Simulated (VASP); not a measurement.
# HfTiMo4 (F-43m) in VASP: a series of runs

Runs on HfTiMo4. Level: PBEsol. Tasks: single point.

All numbers are computed with VASP 6.6.1; they aren't measurements. Logs are shortened: lines on timing, memory, paths and dates and some standing lists are left out, and cuts for length are marked.

## Step 1: The cell of the first run

It takes space group F-43m (No. 216, cubic). The conventional cell has a = 7.580 Å, b = 7.580 Å, c = 7.580 Å, α = 90.00°, β = 90.00°, γ = 90.00°. Hf (site symmetry -43m) has 12 Mo at 3.14 Å and 4 Ti at 3.28 Å within 4.1 Å. Within 4.1 Å of Ti (site symmetry -43m) lie 12 Mo at 3.14 Å and 4 Hf at 3.28 Å. Mo (site symmetry 3m) has 6 Mo at 2.68 Å and 3 Ti at 3.14 Å and 3 Hf at 3.14 Å within 3.5 Å.

## Step 2: Single point, PBEsol

The input, INCAR:

```
SYSTEM = HfTiMo4
ALGO     = Normal         ! electronic algorithm
EDIFF    = 1E-6           ! SCF threshold, eV
ENCUT    = 500            ! plane-wave cutoff, eV
GGA      = PS             ! functional
GGA_COMPAT= .FALSE.      
ISIF     = 2              ! what is computed and relaxed
ISMEAR   = -1             ! smearing method
LASPH    = .TRUE.         ! aspherical terms in the spheres
LCHARG   = .TRUE.         ! write CHGCAR
LELF     = .TRUE.         ! ELF
LREAL    = .FALSE.        ! projectors in reciprocal space
LVHAR    = .TRUE.       
LWAVE    = .FALSE.        ! write WAVECAR
NBANDS   = 48             ! bands
NELM     = 120            ! most SCF steps
PREC     = Accurate       ! precision mode
SIGMA    = 0.1            ! smearing width, eV
```

The input, KPOINTS:

```
k-points
0
G
  5 5 5
  0 0 0
```

The input, POSCAR:

```
HfTiMo4
1.0
    0.0000000000      3.7900192959      3.7900192959
    3.7900192959      0.0000000000      3.7900192959
    3.7900192959      3.7900192959      0.0000000000
Hf Ti Mo
1 1 4
Direct
    0.7500000000      0.7500000000      0.7500000000
    0.0000000000      0.0000000000      0.0000000000
    0.3749120000      0.3749120000      0.3749120000
    0.8752640000      0.3749120000      0.3749120000
    0.3749120000      0.3749120000      0.8752640000
    0.3749120000      0.8752640000      0.3749120000
```

Potentials or basis: VASP PAW PBE potentials, release 64 (Hf_pv, Ti_sv, Mo_sv).

Command:

```console
$ cat potpaw_PBE.64/Hf_pv/POTCAR potpaw_PBE.64/Ti_sv/POTCAR potpaw_PBE.64/Mo_sv/POTCAR > POTCAR
$ mpirun -np 1 vasp_std > vasp.out
```

OUTCAR:

```text
SYSTEM = HfTiMo4
   EDIFF = 1E-6
   ENCUT = 500
   GGA = PS
   ISIF = 2
   ISMEAR = -1
   LASPH = .TRUE.
   LREAL = .FALSE.
   NELM = 120
   PREC = Accurate

 ion  position               nearest neighbor table
   1  0.750  0.750  0.750-   4 3.14   5 3.14   6 3.14   3 3.14   3 3.14   3 3.14   6 3.14   5 3.14
                             5 3.14   4 3.14   4 3.14   6 3.14   2 3.28   2 3.28   2 3.28   2 3.28
   2  0.000  0.000  0.000-   4 3.14   6 3.14   4 3.14   5 3.14   5 3.14   6 3.14   3 3.14   3 3.14
                             3 3.14   4 3.14   5 3.14   6 3.14   1 3.28   1 3.28   1 3.28   1 3.28
   3  0.375  0.375  0.375-   4 2.68   5 2.68   6 2.68   4 2.68   6 2.68   5 2.68   2 3.14   2 3.14
                             2 3.14   1 3.14   1 3.14   1 3.14
   4  0.875  0.375  0.375-   3 2.68   5 2.68   6 2.68   6 2.68   5 2.68   3 2.68   2 3.14   2 3.14
                             2 3.14   1 3.14   1 3.14   1 3.14
   5  0.375  0.375  0.875-   3 2.68   4 2.68   6 2.68   6 2.68   4 2.68   3 2.68   2 3.14   2 3.14
                             2 3.14   1 3.14   1 3.14   1 3.14
   6  0.375  0.875  0.375-   3 2.68   4 2.68   5 2.68   4 2.68   5 2.68   3 2.68   2 3.14   2 3.14
                             2 3.14   1 3.14   1 3.14   1 3.14

  LATTYP: Found a face centered cubic cell.
 ALAT       =     7.5800385918

  Lattice vectors:

 A1 = (   0.0000000000,   3.7900192959,   3.7900192959)
 A2 = (   3.7900192959,   0.0000000000,   3.7900192959)
 A3 = (   3.7900192959,   3.7900192959,   0.0000000000)

Analysis of symmetry for initial positions (statically):
=====================================================================
 Subroutine PRICEL returns:
 Original cell was already a primitive cell.

 Routine SETGRP: Setting up the symmetry group for a
 face centered cubic supercell.

 Subroutine GETGRP returns: Found 24 space group operations
 (whereof 24 operations were pure point group operations)
 out of a pool of 48 trial point group operations.

The static configuration has the point symmetry T_d .

Analysis of symmetry for dynamics (positions and initial velocities):
=====================================================================
 Subroutine PRICEL returns:
 Original cell was already a primitive cell.

 Routine SETGRP: Setting up the symmetry group for a
 face centered cubic supercell.

 Subroutine GETGRP returns: Found 24 space group operations
 (whereof 24 operations were pure point group operations)
 out of a pool of 48 trial point group operations.

The dynamic configuration has the point symmetry T_d .

 Subroutine INISYM returns: Found 24 space group operations
 (whereof 24 operations are pure point group operations),
 and found     1 'primitive' translations

----------------------------------------------------------------------------------------

                                     Primitive cell

  volume of cell :     108.8815

  direct lattice vectors                    reciprocal lattice vectors
     0.000000000  3.790019296  3.790019296    -0.131925450  0.131925450  0.131925450
     3.790019296  0.000000000  3.790019296     0.131925450 -0.131925450  0.131925450
     3.790019296  3.790019296  0.000000000     0.131925450  0.131925450 -0.131925450

  length of vectors
     5.359896690  5.359896690  5.359896690     0.228501582  0.228501582  0.228501582

  position of ions in fractional coordinates (direct lattice)
     0.750000000  0.750000000  0.750000000
     0.000000000  0.000000000  0.000000000
     0.374912000  0.374912000  0.374912000
     0.875264000  0.374912000  0.374912000
     0.374912000  0.374912000  0.875264000
     0.374912000  0.875264000  0.374912000

  ion indices of the primitive-cell ions
   primitive index   ion index
                 1           1
                 2           2
                 3           3
                 4           4
                 5           5
                 6           6

----------------------------------------------------------------------------------------

 KPOINTS: k-points

Automatic generation of k-mesh.
 Grid dimensions read from file:
 generate k-points for:    5    5    5

 Generating k-lattice:

  Cartesian coordinates                     Fractional coordinates (reciprocal lattice)
    -0.026385090  0.026385090  0.026385090     0.200000000  0.000000000  0.000000000
     0.026385090 -0.026385090  0.026385090     0.000000000  0.200000000  0.000000000
     0.026385090  0.026385090 -0.026385090     0.000000000  0.000000000  0.200000000

  Length of vectors
     0.045700316  0.045700316  0.045700316

  Shift w.r.t. Gamma in fractional coordinates (k-lattice)
     0.000000000  0.000000000  0.000000000

 Subroutine IBZKPT returns following result:
 ===========================================

 Found     10 irreducible k-points:

 Following reciprocal coordinates:
            Coordinates               Weight
  0.000000  0.000000  0.000000      1.000000
  0.200000  0.000000  0.000000      8.000000
  0.400000  0.000000  0.000000      8.000000
  0.200000  0.200000  0.000000      6.000000
  0.400000  0.200000  0.000000     24.000000
 -0.400000  0.200000  0.000000     24.000000
 -0.200000  0.200000  0.000000     12.000000
  0.400000  0.400000  0.000000      6.000000
 -0.400000  0.400000  0.000000     12.000000
 -0.400000  0.400000  0.200000     24.000000
   k-points           NKPTS =     10   k-points in BZ     NKDIM =     10   number of bands    NBANDS=     48
   number of dos      NEDOS =    301   number of ions     NIONS =      6
   total plane-waves  NPLWV =  64000
   dimension x,y,z NGX =    40 NGY =   40 NGZ =   40
   dimension x,y,z NGXF=    80 NGYF=   80 NGZF=   80
   ions per type =               1   1   4
   NGX,Y,Z   is equivalent  to a cutoff of  12.41, 12.41, 12.41 a.u.
   NGXF,Y,Z  is equivalent  to a cutoff of  24.81, 24.81, 24.81 a.u.
 SYSTEM =  HfTiMo4
   PREC   = accura    normal or accurate (medium, high low for compatibility)
   ISTART =      0    job   : 0-new  1-cont  2-samecut
   ICHARG =      2    charge: 1-file 2-atom 10-const
   ISPIN  =      1    spin polarized calculation?
   LNONCOLLINEAR =      F non collinear calculations
   LSORBIT =      F    spin-orbit coupling
   LASPH  =      T    aspherical Exc in radial PAW
   ENCUT  =  500.0 eV  36.75 Ry    6.06 a.u.   9.77  9.77  9.77*2*pi/ulx,y,z
   NELM   =    120;   NELMIN=  2; NELMDL= -5     # of ELM steps
   EDIFF  = 0.1E-05   stopping-criterion for ELM
   LREAL  =      F    real-space projection
   EDIFFG = 0.1E-04   stopping-criterion for IOM
   NSW    =      0    number of steps for IOM
   IBRION =     -1    ionic relax: 0-MD 1-quasi-New 2-CG
   NFREE  =      0    steps in history (QN), initial steepest desc. (CG)
   ISIF   =      2    stress and relaxation
   ISYM   =      2    0-nonsym 1-usesym 2-fastsym
   POTIM  = 0.5000    time-step for ionic-motion
   TEBEG  =    0.0;   TEEND  =   0.0 temperature during run
   PSTRESS=    0.0 pullay stress
   NELECT =      78.0000    total number of electrons
   NUPDOWN=      -1.0000    fix difference up-down
   EMIN   =  10.00;   EMAX   =-10.00  energy-range for DOS
   EFERMI =   0.00;   METHOD = LEGACY
   ISMEAR =    -1;   SIGMA  =   0.10  broadening in eV -4-tet -1-fermi 0-gaus
   EFERMI_NEDOS =   21; number of points for ismear=-14 and -15
   IALGO  =     38    algorithm
   IMIX   =      4    mixing-type and parameters
     AMIX     =   0.40;   BMIX     =  1.00
     AMIX_MAG =   1.60;   BMIX_MAG =  1.00
  volume/ion in A,a.u.               =      18.15       122.46
  Fermi-wavevector in a.u.,A,eV,Ry     =   1.464834  2.768134 29.194529  2.145737
  Thomas-Fermi vector in A             =   2.580762
   LORBIT       =      0    0 simple, 1 ext, 2 COOP (PROOUT), +10 PAW based schemes
   GGA     = PS    functional components
   LHFCALC =     F    Hartree Fock is set to
   AEXX    =    0.0000 exact exchange contribution
   IVDW    =     0    specifies the selected vdW correction
   LEPSILON=     F    determine dielectric tensor
   LRPA    =     F    only Hartree local field effects (RPA)
 non-spin polarized calculation
  energy-cutoff  :      500.00
  volume of cell :      108.88
 maximum number of plane-waves:      2782
   NGX = 19   NGY = 19   NGZ = 19

 number of electron      77.9999987 magnetization

 Free energy of the ion-electron system (eV)
  ---------------------------------------------------
  ext. energy  EPLUGINS =         0.00000000
  ---------------------------------------------------
  free energy    TOTEN  =       -66.15079086 eV

  energy without entropy =      -66.02201476  energy(sigma->0) =      -66.08640281

 E-fermi :   8.8581     XC(G=0): -12.3938

 val. band max:        8.8184771972   @ k =   0.4000   0.2000   0.0000
 cond. band min:       8.9986769151   @ k =  -0.4000   0.4000   0.0000
 fundamental gap:      0.1801997179
 Fermi energy:         8.8580975229

 k-point     1 :       0.0000    0.0000    0.0000
  band No.  band energies     occupation
      1     -51.8129      2.00000
      2     -51.5330      2.00000
      3     -51.5330      2.00000
      4     -51.5330      2.00000
      5     -47.9962      2.00000
      6     -26.9833      2.00000
[... 40 lines left out ...]
     47      11.8027      0.00000
     48      11.8192      0.00000

 k-point     2 :       0.2000    0.0000    0.0000
  band No.  band energies     occupation
      1     -51.7939      2.00000
      2     -51.5531      2.00000
      3     -51.5331      2.00000
      4     -51.5331      2.00000
      5     -47.9962      2.00000
      6     -26.8859      2.00000
[... 40 lines left out ...]
     47      10.8463      0.00000
     48      11.6418      0.00000

 k-point     3 :       0.4000    0.0000    0.0000
  band No.  band energies     occupation
      1     -51.7535      2.00000
      2     -51.5952      2.00000
      3     -51.5332      2.00000
      4     -51.5332      2.00000
      5     -47.9963      2.00000
      6     -26.7103      2.00000
[... 346 lines left out ...]
     47      11.1256      0.00000
     48      11.1579      0.00000

 k-point    10 :      -0.4000    0.4000    0.2000
  band No.  band energies     occupation
      1     -51.7097      2.00000
      2     -51.6398      2.00000
      3     -51.5335      2.00000
      4     -51.5334      2.00000
      5     -47.9964      2.00000
      6     -26.4813      2.00000
[... 40 lines left out ...]
     47      11.0761      0.00000
     48      11.2888      0.00000

------------------------ aborting loop because EDIFF is reached ----------------------------------------

  FORCE on cell =-STRESS in cart. coord.  units (eV):
  Direction    XX          YY          ZZ          XY          YZ          ZX
  --------------------------------------------------------------------------------------
  -------------------------------------------------------------------------------------
  Total       -8.0155470     -8.0155470     -8.0155470     -0.0000000      0.0000000      0.0000000
  in kB     -117.9477026   -117.9477026   -117.9477026     -0.0000000      0.0000000      0.0000000
  external PRESSURE =    -117.9477026 kB  Pullay stress =       0.0000000 kB

 VOLUME and BASIS-vectors are now :
 -----------------------------------------------------------------------------
  energy-cutoff  :      500.00
  volume of cell :      108.88
      direct lattice vectors                 reciprocal lattice vectors
     0.000000000  3.790019296  3.790019296    -0.131925450  0.131925450  0.131925450
     3.790019296  0.000000000  3.790019296     0.131925450 -0.131925450  0.131925450
     3.790019296  3.790019296  0.000000000     0.131925450  0.131925450 -0.131925450

 POSITION                                       TOTAL-FORCE (eV/Angst)
 -----------------------------------------------------------------------------------
      5.68503      5.68503      5.68503        -0.000000     -0.000000     -0.000000
      0.00000      0.00000      0.00000        -0.000000     -0.000000     -0.000000
      2.84185      2.84185      2.84185         0.001022      0.001022      0.001022
      2.84185      4.73819      4.73819         0.001022     -0.001022     -0.001022
      4.73819      4.73819      2.84185        -0.001022     -0.001022      0.001022
      4.73819      2.84185      4.73819        -0.001022      0.001022     -0.001022
 -----------------------------------------------------------------------------------
    total drift:                                0.000000      0.000000      0.000000

  FREE ENERGIE OF THE ION-ELECTRON SYSTEM (eV)
  ---------------------------------------------------
  free  energy   TOTEN  =       -66.1507908648 eV

  energy  without entropy=      -66.0220147592  energy(sigma->0) =      -66.08640281
```

It took 2.9 min on 1 thread of Intel Xeon 8259CL, shared host; peak memory 0.26 GiB.

What came out:

| Property | Result |
| --- | --- |
| Free energy | -66.1508 eV |
| Pressure | -11.8 GPa |
| Band gap on the k mesh | zero (bands 39 and 40 overlap by 1.09 eV) |

Caveat: the cell stands under tension; the PAW data sets were made with another functional, which shifts forces and pressure a little; spin-orbit coupling is left out, which moves the levels of the heavy elements.

## Step 3: Single point, PBEsol

This run uses another cell than the first one, of 18.62 Å³/atom.

The input, INCAR:

```
SYSTEM = HfTiMo4
  PREC = Accurate
  ENCUT = 500
  EDIFF = 1E-6
  ISMEAR = -1
  SIGMA = 0.1
  LREAL = .False.
  LASPH = .True.
  NELM = 120
  ALGO = Normal
  ISIF = 2
  LWAVE = .False.
  LCHARG = .True.
  GGA = PS
  LELF = .True.
  LVHAR = .True.
  NBANDS = 48
  GGA_COMPAT = .False.
```

The input, KPOINTS:

```
regular mesh
0
Gamma
  5 5 5
  0 0 0
```

POSCAR, as its differences from that of step 2:

```diff
@@ -2,5 +2,5 @@
 1.0
-    0.0000000000      3.7900192959      3.7900192959
-    3.7900192959      0.0000000000      3.7900192959
-    3.7900192959      3.7900192959      0.0000000000
+    0.0000000000      3.8225532417      3.8225532417
+    3.8225532417      0.0000000000      3.8225532417
+    3.8225532417      3.8225532417      0.0000000000
 Hf Ti Mo
```

Potentials or basis: VASP PAW PBE potentials, release 64 (Hf_pv, Ti_sv, Mo_sv).

Command:

```console
$ cat potpaw_PBE.64/Hf_pv/POTCAR potpaw_PBE.64/Ti_sv/POTCAR potpaw_PBE.64/Mo_sv/POTCAR > POTCAR
$ mpirun -np 1 vasp_std > vasp.out
```

Wall time 2.8 min (1 thread of Intel Xeon 8259CL, shared host); peak memory 0.26 GiB.

Results (log left out):

```yaml
Free_energy: -65.9089 eV
Pressure: -15.6 GPa
Largest_force: 0.005 eV/Å
Band_gap_on_the_k_mesh: zero (bands 39 and 40 overlap by 1.07 eV)
```

Forces in eV/Å, atoms in the order of the input:
```
Hf   0.000  0.000  0.000
Ti   0.000  0.000  0.000
Mo   0.003  0.003  0.003
Mo   0.003 -0.003 -0.003
Mo  -0.003 -0.003  0.003
Mo  -0.003  0.003 -0.003
```

Levels at points of the mesh, in eV from the Fermi level:
| k point | band 35 | band 36 | band 37 | band 38 | band 39 | band 40 | band 41 | band 42 | band 43 | band 44 |
| --- | --- | --- | --- | --- | --- | --- | --- | --- | --- | --- |
| (0.00, 0.00, 0.00) | -0.26 | 0.26 | 0.26 | 0.26 | 0.81 | 0.81 | 0.81 | 1.26 | 1.26 | 1.80 |

Caveat: the cell stands under tension; the PAW data sets were made with another functional, which shifts forces and pressure a little; spin-orbit coupling is left out, which moves the levels of the heavy elements.

## Step 4: Single point, PBEsol

This run uses another cell than the first one, of 19.09 Å³/atom.

The input, INCAR:

```
PREC     = Accurate       # precision mode
ENCUT    = 500            # plane-wave cutoff, eV
EDIFF    = 1E-6           # SCF threshold, eV
ISMEAR   = -1             # smearing method
SIGMA    = 0.1            # smearing width, eV
LREAL    = F              # projectors in reciprocal space
LASPH    = T              # aspherical terms in the spheres
NELM     = 120            # most SCF steps
ALGO     = Normal         # electronic algorithm
ISIF     = 2              # what is computed and relaxed
LWAVE    = F              # write WAVECAR
LCHARG   = T              # write CHGCAR
GGA      = PS             # functional
LELF     = T              # ELF
LVHAR    = T            
NBANDS   = 48             # bands
GGA_COMPAT= F
```

The input, KPOINTS:

```
Automatic mesh
0
Gamma
  5 5 5
```

POSCAR, as its differences from that of step 3:

```diff
@@ -2,5 +2,5 @@
 1.0
-    0.0000000000      3.8225532417      3.8225532417
-    3.8225532417      0.0000000000      3.8225532417
-    3.8225532417      3.8225532417      0.0000000000
+    0.0000000000      3.8545426222      3.8545426222
+    3.8545426222      0.0000000000      3.8545426222
+    3.8545426222      3.8545426222      0.0000000000
 Hf Ti Mo
```

Command:

```console
$ cat potpaw_PBE.64/Hf_pv/POTCAR potpaw_PBE.64/Ti_sv/POTCAR potpaw_PBE.64/Mo_sv/POTCAR > POTCAR
$ mpirun -np 1 vasp_std > vasp.out
```

Run time: 2.2 min. Hardware: 1 thread of Intel Xeon 8259CL, shared host; peak memory 0.26 GiB.

The run converged. Its results:

```yaml
Free_energy: -65.6034 eV
Pressure: -19.0 GPa
Largest_force: 0.008 eV/Å
Band_gap_on_the_k_mesh: zero (bands 39 and 40 overlap by 1.04 eV)
```

Forces on the atoms (eV/Å):
```
Hf   0.000  0.000  0.000
Ti   0.000  0.000  0.000
Mo   0.004  0.004  0.004
Mo   0.004 -0.004 -0.004
Mo  -0.004 -0.004  0.004
Mo  -0.004  0.004 -0.004
```

Levels at points of the mesh, in eV from the Fermi level:
```
           k point  band 35  band 36  band 37  band 38  band 39  band 40  band 41  band 42  band 43  band 44
(0.00, 0.00, 0.00)    -0.24     0.24     0.24     0.24     0.80     0.80     0.80     1.23     1.23     1.76
```

Caveat: the cell stands under tension; the PAW data sets were made with another functional, which shifts forces and pressure a little; spin-orbit coupling is left out, which moves the levels of the heavy elements.

## Step 5: Overview

```tsv
cell	gap on the mesh (eV)	pressure (GPa)
a = 5.360 Å, angles 60.0°, 6 atoms	none	-11.8
a = 5.406 Å, angles 60.0°, 6 atoms	none	-15.6
a = 5.451 Å, angles 60.0°, 6 atoms	none	-19.0
```

Alike in all rows: task single point; level PBEsol; potentials or basis VASP PAW PBE potentials, release 64 (Hf_pv, Ti_sv, Mo_sv); no spin polarisation; k mesh 5 × 5 × 5; cutoff (eV) 500; smearing fermi-dirac 0.1 eV.

Caveats: the cell stands under tension; the PAW data sets were made with another functional, which shifts forces and pressure a little; spin-orbit coupling is left out, which moves the levels of the heavy elements.

Total energies depend on the potentials used, so only differences within one code and one set of settings carry meaning.
